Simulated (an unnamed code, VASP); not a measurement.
# Cross-check of AlP between VASP and the unnamed code

Wanted: the spread between two codes on one cell, functional and k mesh. The cell is taken from a series of runs on this material, whose earlier steps may have relaxed, scaled, displaced or heated it; both programs get it as it stands.

Main program and level: unnamed code; plane waves, with VASP 6.6.1 beside it; PBE.

## (1) The structure

Symmetry: I-4m2, No. 119, tetragonal system. Conventional cell: a = 3.933 Å, b = 3.933 Å, c = 5.453 Å, α = 90.00°, β = 90.00°, γ = 90.00°. Nearest to Al lie 4 P at 2.39 Å. Nearest to P lie 4 Al at 2.39 Å. Farther neighbours are not listed.

## (2) the unnamed code: zone-centre phonons, PBE

The unnamed code runs on its PAW soft_1 files.

Second derivatives magnify differences that forces hide, and they need a tight electronic threshold.

input.yaml reads:

```yaml
crystal:
  lattice:
    - [0.0, 2.7811143228, 2.726591843]
    - [2.7811143228, 0.0, 2.726591843]
    - [2.7811143228, 2.7811143228, 0.0]
  atoms:
    - { symbol: Al, position: [0.0, 0.0, 0.0] }
    - { symbol: P, position: [0.75, 0.75, 0.75] }
kpoints:
  mp_grid: { grid: [12, 12, 12] }
hamiltonian:
  xc: pbe
  pseudopotentials: { kind: paw, paw: { folder: soft_1 } }
scf:
  occupations: { method: fixed }
output:
  eigenvalues: true
phonons:
  method: dfpt
  dielectric: true
  rigid_motions: translations
```

Launch:

```sh
$ dft run input.yaml --threads 4 --pin off --max-ram 10240MiB --backend cpu --events-out ev --progress --plain --runs-dir out
```

Numbers of over 12 decimals in the logs are rounded to 6 here.

The log of the run:

```text
Engine: dft, aarch64-unknown-linux-gnu
Pseudopotentials: kind: paw
Pseudopotential: Al, paw, valence charge 3, recommended cutoff 420 eV (normal), soft_1/Al.paw
Pseudopotential: P, paw, valence charge 5, recommended cutoff 420 eV (normal), soft_1/P.paw
Functional definition: PBE
  parameter kappa = 0.804
  parameter beta = 0.066725
  exchange = pbe_x(kappa = kappa, mu = beta*pi^2/3)
  correlation = pbe_c(beta = beta)
Crystal: 2 atoms, lattice volume = 42.178 Å³
Basis set: ecut = 420 eV, 853 PW (Γ), exchange–correlation on 54×54×54 points (8 copies of the dense FFT grid, shifted against one another)
Bands: 8, of which v1, the nominal top of the filled ones, is band 4 counted from 1 (3 counted from 0)
Symmetry: 8 space group operations
k-points: 868 of 1728 (irreducible under 1 space group operation, time reversal used)
Non-local potential: Al, projectors of the file, l = 0: 2, l = 1: 2, l = 2: 1
Non-local potential: P, projectors of the file, l = 0: 2, l = 1: 2, l = 2: 1
PAW form: soft (Blöchl's): semilocal exchange-correlation on the pseudo side does not see the compensation charge
PAW one-centre angular grid: Al, 110 points (default); XC on 64 Gauss nodes
PAW one-centre angular grid: P, 110 points (default); XC on 64 Gauss nodes
Initial density: superposition of atomic densities (chi_scale 0.1, normalization cell, long waves kept (reshape's long-wave potential 0.00 eV rms))
Initial wavefunctions: pseudopotential atomic-orbital guess
Functional: x = pbe(κ = 0.804, μ = 0.219515), c = pbe(β = 0.066725)
SCF iter   1: F=—  HF=-1294.703029 eV  |F-HF|=—  |Δ(HF+E_count)|=         —  Δρ=4.30e-2  dr2=1.03e0  ethr=3.10e-3  ⟨swp⟩=5.4  Hψ=51311  notcnv=0  defer=1674
preconditioner: auto → none  [insulator: Δε(μ)=2.084 eV  Ē_g=10.042 eV  n_scr=8 (ndim 8)  ℏωp=16.2 eV  f_vac=0.000  ε∞_Penn≈3.6]
SCF iter   2: F=—  HF=-1294.457077 eV  |F-HF|=—  |Δ(HF+E_count)|=   2.46e-1  Δρ=1.84e-2  dr2=1.02e-1  ethr=3.10e-3  ⟨swp⟩=3.4  Hψ=19726  notcnv=0  defer=1660
SCF iter   3: F=—  HF=-1294.443796 eV  |F-HF|=—  |Δ(HF+E_count)|=   1.33e-2  Δρ=6.40e-3  dr2=1.41e-2  ethr=1.27e-3  ⟨swp⟩=1.9  Hψ=8192  notcnv=0  defer=1684
SCF iter   4: F=—  HF=-1294.442585 eV  |F-HF|=—  |Δ(HF+E_count)|=   1.21e-3  Δρ=4.66e-4  dr2=8.24e-5  ethr=1.76e-4  ⟨swp⟩=3.0  Hψ=10725  notcnv=0  defer=1726
SCF iter   5: F=—  HF=-1294.442630 eV  |F-HF|=—  |Δ(HF+E_count)|=   4.50e-5  Δρ=6.92e-5  dr2=1.53e-6  ethr=1.03e-6  ⟨swp⟩=2.1  Hψ=11984  notcnv=0  defer=1715
SCF iter   6: F=—  HF=-1294.442631 eV  |F-HF|=—  |Δ(HF+E_count)|=   7.63e-7  Δρ=1.29e-5  dr2=5.84e-8  ethr=1.91e-8  ⟨swp⟩=2.2  Hψ=10124  notcnv=0  defer=1173
SCF iter   7: F=—  HF=-1294.442631 eV  |F-HF|=—  |Δ(HF+E_count)|=   9.83e-8  Δρ=1.01e-6  dr2=6.73e-10  ethr=7.30e-10  ⟨swp⟩=2.4  Hψ=10082  notcnv=0  defer=1104
SCF iter   8: F=-1294.442631 eV  HF=-1294.442631 eV  |F-HF|=2.27e-13  |Δ(HF+E_count)|=  9.64e-11  Δρ=1.62e-7  dr2=7.57e-12  ethr=1.25e-12  ⟨swp⟩=9.6  Hψ=55476  notcnv=0
SCF 1 converged in 8 iterations: F = -1294.442631 eV  dr2 = 7.57e-12
  greatest PAW one-centre occupation: 0.773 electrons in one spin orbital (limit 2), on the P atom at site 1 (counted from 0), in its partial waves of l = 0
NSCF: frozen V_eff on 3 k-points
DFPT response loops at Γ: preconditioner auto → none (the input reference at scf.mixing.eps_inf says where Resta's filter doesn't serve); β = 0.50; Broyden in place of MSR1
── the response to a field inside a basis, on 12×12×12 k-points: an SCF that follows is theirs, and a resumed run solves both again ──
Bands: 5, of which v1, the nominal top of the filled ones, is band 4 counted from 1 (3 counted from 0)
k-points: 468 of 1728 (irreducible under 2 space group operations, time reversal used)
Initial density: handed on by an earlier stage of this run
Initial wavefunctions: pseudopotential atomic-orbital guess (no wavefunctions were taken with the density)
Eigensolver: Dense (468 Hₖ)
SCF iter   1: F=—  HF=-1294.442198 eV  |F-HF|=—  |Δ(HF+E_count)|=         —  Δρ=2.17e-5  dr2=3.34e-8  ethr=1.00e-1
preconditioner: auto → none  [insulator: Δε(μ)=1.635 eV  Ē_g=7.692 eV  n_scr=8 (ndim 8)  ℏωp=16.2 eV  f_vac=0.000  ε∞_Penn≈5.4]
SCF iter   2: F=-1294.442198 eV  HF=-1294.442198 eV  |F-HF|=1.03e-7  |Δ(HF+E_count)|=   3.01e-7  Δρ=1.10e-5  dr2=8.80e-9  ethr=4.18e-10
SCF 1 converged in 2 iterations: F = -1294.442198 eV  dr2 = 8.80e-9
DFPT response loops at Γ: mixed as the last ones told, above
SCF converged after 8 iterations
Free energy (F): -1294.442631 eV
Harris-Foulkes:  -1294.442631 eV  (|F-HF|=2.27e-13)
Internal energy: -1294.442631 eV  (E = F + TS)
E sigma→0 (E₀):  -1294.442631 eV
Fermi energy:    4.753614 eV
--- Per-component energies (eV) ---
  E_band       = 2.711292
  E_kinetic    = 91.081377
  E_local      = -81.012550  (includes V_loc(G=0)·N_el)
  E_nonlocal   = 42.337736
  E_hartree    = 25.733916
  E_xc         = -110.469455
  E_vxc        = -89.970675  (∫ρ·V_xc dr)
  E_paw        = -1027.637740  (= ΣΔE_a)
  E_vpaw       = -11.192420  (= ΣTr[D̂ρ^β])
  E_aug_tail   = -0.000002  (compensation charges beyond the density's cutoff)
  E_ewald      = -234.475912
  E_smearing   = -0.000000  (= −TS)
  E_closure    = 0.000000  (closes the sum)
  Σ components = -1294.442631   (vs F -1294.442631, Δ=0.00e0)
--- Band table (eV; the first three rows and the last of 868) ---
  k-point 0: bands = ["-6.6025", "4.6641", "4.6641", "4.7536", "7.6946", "9.1912", "9.2174", "9.2174"]
  k-point 1: bands = ["-6.5285", "4.0626", "4.5923", "4.6625", "8.0697", "9.2978", "9.3490", "9.3630"]
  k-point 2: bands = ["-6.3122", "2.8503", "4.4160", "4.5048", "8.1454", "9.6220", "9.6294", "10.1715"]
  k-point 867: bands = ["-5.0122", "-0.6714", "3.8776", "4.0298", "7.3680", "9.4157", "9.5939", "12.8688"]
--- Phonons (Γ-DFPT): 4 representative perturbations + reference, on 868 of 1728 k-points (Σ response iterations 12) ---
  k mesh reduced under 1 symmetry operation, with k and −k counted as one. Each operation leaves every solved perturbation unchanged. A smaller set is not considered because the run solves the response to a homogeneous field
  ASR residual: 4.201e-5 → 0.000e0 eV/Å²; symmetrization residual: 1.037e-6 eV/Å²
  ASR residual per site (eV/Å²): 1.57e-5 4.20e-5
  Γ frequencies (cm⁻¹): 0.00 0.00 0.00 419.56 421.83 421.83
  ε∞ (high-frequency dielectric tensor):
        8.181280     0.000000    -0.000000
        0.000000     8.181280     0.000000
       -0.000000     0.000000     8.076113
  ε⁰ (static dielectric tensor: ions relaxed, cell fixed):
       10.539136     0.000000     0.000000
        0.000000    10.539136     0.000000
        0.000000     0.000000    10.304765
  ε⁰ − ε∞ (ionic part):
        2.357856     0.000000     0.000000
        0.000000     2.357856     0.000000
        0.000000     0.000000     2.228652
  softest optical mode at Γ: 419.56 cm⁻¹; the repairs (sum rule, projections) moved no ω² at Γ by more than (0.66 cm⁻¹)²
  Born effective charges Z* (e; rows j = field, columns β = displacement):
    site 0:
         2.27724    0.00000    0.00000
         0.00000    2.27724    0.00000
         0.00000    0.00000    2.20207
    site 1:
        -2.27724    0.00000   -0.00000
         0.00000   -2.27724   -0.00000
        -0.00000   -0.00000   -2.20207
  Z* charge neutrality: 1.382e-4 e pre-enforcement
  solved inside a basis spanned on kpoints, on 12×12×12 k-points, its susceptibility summed on 16×16×16: ε∞ is read to err by 2.2e-2, Z* by 7.4e-3 e (field_mesh: kpoints solves on kpoints); Z* is corrected for what the basis lacks
  optical modes at Γ without the LO–TO term, one row a degenerate level:
      ω (cm⁻¹)  modes    IR ((D/Å)²/amu)
        419.56      1             7.7581
        421.83      2            16.5937
  optical modes at Γ + LO–TO along q̂ = [1.0000, 0.0000, 0.0000]:
      ω (cm⁻¹)  modes    IR ((D/Å)²/amu)
        419.56      1             7.7581
        421.83      1             8.2968
        478.77      1             8.2968
  optical modes at Γ + LO–TO along q̂ = [0.0000, 1.0000, 0.0000]:
      ω (cm⁻¹)  modes    IR ((D/Å)²/amu)
        419.56      1             7.7581
        421.83      1             8.2968
        478.77      1             8.2968
  optical modes at Γ + LO–TO along q̂ = [0.0000, 0.0000, 1.0000]:
      ω (cm⁻¹)  modes    IR ((D/Å)²/amu)
        421.83      2            16.5937
        473.93      1             7.7581
```

Run time: 58 s. Hardware: 4 threads of Arm Neoverse V1, shared host; peak memory 1.1 GiB.

[end of part 1 of 2]

[Lines on the potential files, build, host, timing and source positions are cut from VASP's logs without a mark.]

[Logs are printed without paths, hosts, clocks, repeated set-up lines and the standing remarks that a program may print on its own settings, such as how far it seeks lower states.]

[Hosts, paths, dates, database ids (printed as entryN), source tags and the programs' standing remarks are cut or masked in the printed files.]

[VASP runs that did not converge can be left out without a line of their own.]
